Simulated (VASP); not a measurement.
# SrAg5 (P6/mmm) in VASP: notebook, part 2 of 2

VASP 6.6.1. The steps go on from the part before.

**3. Single point, r2SCAN**

This run uses another cell than the first one, of 21.30 Å³/atom.

POSCAR

```
SrAg5
1.0
    5.6468061768      0.0000000000      0.0000000000
   -2.8234030884      4.8902775994      0.0000000000
    0.0000000000      0.0000000000      4.6269822884
Sr Ag
1 5
Direct
    0.0000000000      0.0000000000      0.0000000000
    0.3333333333      0.6666666667      0.0000000000
    0.6666666667      0.3333333333      0.0000000000
    0.5000000000      0.0000000000      0.5000000000
    0.5000000000      0.5000000000      0.5000000000
    0.0000000000      0.5000000000      0.5000000000
```

INCAR.step1

```
ALGO = Normal ; EDIFF = 1E-4
ENCUT = 520 ; GGA = PE
ISMEAR = 0 ; LASPH = T
LCHARG = F ; LREAL = F
LWAVE = T ; NBANDS = 42
NELM = 60 ; PREC = Accurate
SIGMA = 0.1
```

INCAR.step2

```
ALGO = Normal ; EDIFF = 1E-6
ENCUT = 520 ; ISIF = 2
ISMEAR = 0 ; ISTART = 1
LASPH = T ; LCHARG = T
LELF = T ; LMIXTAU = T
LREAL = F ; LVHAR = T
LWAVE = F ; METAGGA = R2SCAN
NBANDS = 42 ; NELM = 60
PREC = Accurate ; SIGMA = 0.1
```

KPOINTS

```
k-points
0
Gamma
  6 6 8
```

Potentials or basis: VASP PAW PBE potentials, release 64 (Sr_sv, Ag).

Run with:

```sh
cat potpaw_PBE.64/Sr_sv/POTCAR potpaw_PBE.64/Ag/POTCAR > POTCAR
cp INCAR.step1 INCAR
mpirun -np 1 vasp_std > vasp.out
cp INCAR.step2 INCAR
mpirun -np 1 vasp_std > vasp.out
```

OUTCAR:

```text
EDIFF = 1E-6
   ENCUT = 520
   ISIF = 2
   ISMEAR = 0
   ISTART = 1
   LASPH = T
   LREAL = F
   METAGGA = R2SCAN
   NELM = 60
   PREC = Accurate

 ion  position               nearest neighbor table
   1  0.000  0.000  0.000-   2 3.26   3 3.26   3 3.26   2 3.26   3 3.26   2 3.26   4 3.65   4 3.65
                             4 3.65   4 3.65   6 3.65   6 3.65   6 3.65   5 3.65   5 3.65   6 3.65
   2  0.333  0.667  0.000-   6 2.83   6 2.83   4 2.83   4 2.83   5 2.83   5 2.83   1 3.26   3 3.26
                             3 3.26   1 3.26   1 3.26   3 3.26
   3  0.667  0.333  0.000-   6 2.83   6 2.83   4 2.83   4 2.83   5 2.83   5 2.83   2 3.26   1 3.26
                             2 3.26   1 3.26   1 3.26   2 3.26
   4  0.500  0.000  0.500-   5 2.82   6 2.82   5 2.82   6 2.82   2 2.83   3 2.83   2 2.83   3 2.83
                             1 3.65   1 3.65   1 3.65   1 3.65
   5  0.500  0.500  0.500-   6 2.82   6 2.82   4 2.82   4 2.82   2 2.83   3 2.83   2 2.83   3 2.83
                             1 3.65   1 3.65   1 3.65   1 3.65
   6  0.000  0.500  0.500-   5 2.82   5 2.82   4 2.82   4 2.82   2 2.83   3 2.83   2 2.83   3 2.83
                             1 3.65   1 3.65   1 3.65   1 3.65

  LATTYP: Found a hexagonal cell.
 ALAT       =     5.6468061768
 C/A-ratio  =     0.8193981064

  Lattice vectors:

 A1 = (   5.6468061768,   0.0000000000,   0.0000000000)
[... 196 lines left out ...]
      2     -12.3074      2.00000
      3     -12.3074      2.00000
      4     -12.2990      2.00000
      5      -1.1545      2.00000
      6      -0.1081      2.00000
[... 1069 lines left out ...]
     41      12.4209      0.00000
     42      12.5576      0.00000

 [... further k-points ...]

------------------------ aborting loop because EDIFF is reached ----------------------------------------

  FORCE on cell =-STRESS in cart. coord.  units (eV):
  Direction    XX          YY          ZZ          XY          YZ          ZX
  --------------------------------------------------------------------------------------
  -------------------------------------------------------------------------------------
  Total        0.8693993      0.8693993      0.8877877      0.0000000     -0.0000000      0.0000000
  in kB       10.9017358     10.9017358     11.1323151      0.0000000     -0.0000000      0.0000000
  external PRESSURE =      10.9785956 kB  Pullay stress =       0.0000000 kB

 VOLUME and BASIS-vectors are now :
 -----------------------------------------------------------------------------
  energy-cutoff  :      520.00
  volume of cell :      127.77
      direct lattice vectors                 reciprocal lattice vectors
     5.646806177  0.000000000  0.000000000     0.177091256  0.102243685  0.000000000
    -2.823403088  4.890277599  0.000000000     0.000000000  0.204487369  0.000000000
     0.000000000  0.000000000  4.626982288     0.000000000  0.000000000  0.216123585

 POSITION                                       TOTAL-FORCE (eV/Angst)
 -----------------------------------------------------------------------------------
      0.00000      0.00000      0.00000        -0.000000      0.000000      0.000000
     -0.00000      3.26019      0.00000        -0.000000     -0.000000     -0.000000
      2.82340      1.63009      0.00000         0.000000      0.000000      0.000000
      2.82340      0.00000      2.31349        -0.000000      0.000000      0.000000
      1.41170      2.44514      2.31349        -0.000000      0.000000      0.000000
     -1.41170      2.44514      2.31349        -0.000000      0.000000      0.000000
 -----------------------------------------------------------------------------------
    total drift:                               -0.000000      0.000000      0.000000

  FREE ENERGIE OF THE ION-ELECTRON SYSTEM (eV)
  ---------------------------------------------------
  free  energy   TOTEN  =      -122.9723401682 eV

  energy  without entropy=     -122.9610064661  energy(sigma->0) =     -122.96667332
```

Run time: 5.1 min. Hardware: 1 thread of AMD EPYC 9R45 (Zen 5), shared host; peak memory 0.32 GiB.

Results:

* Free energy: -122.9723 eV
* Pressure: 1.1 GPa
* Band gap on the k mesh: zero (an odd number of electrons rules out a gap without spin polarisation)

Caveat: the PAW data sets were made with another functional, which shifts forces and pressure a little.
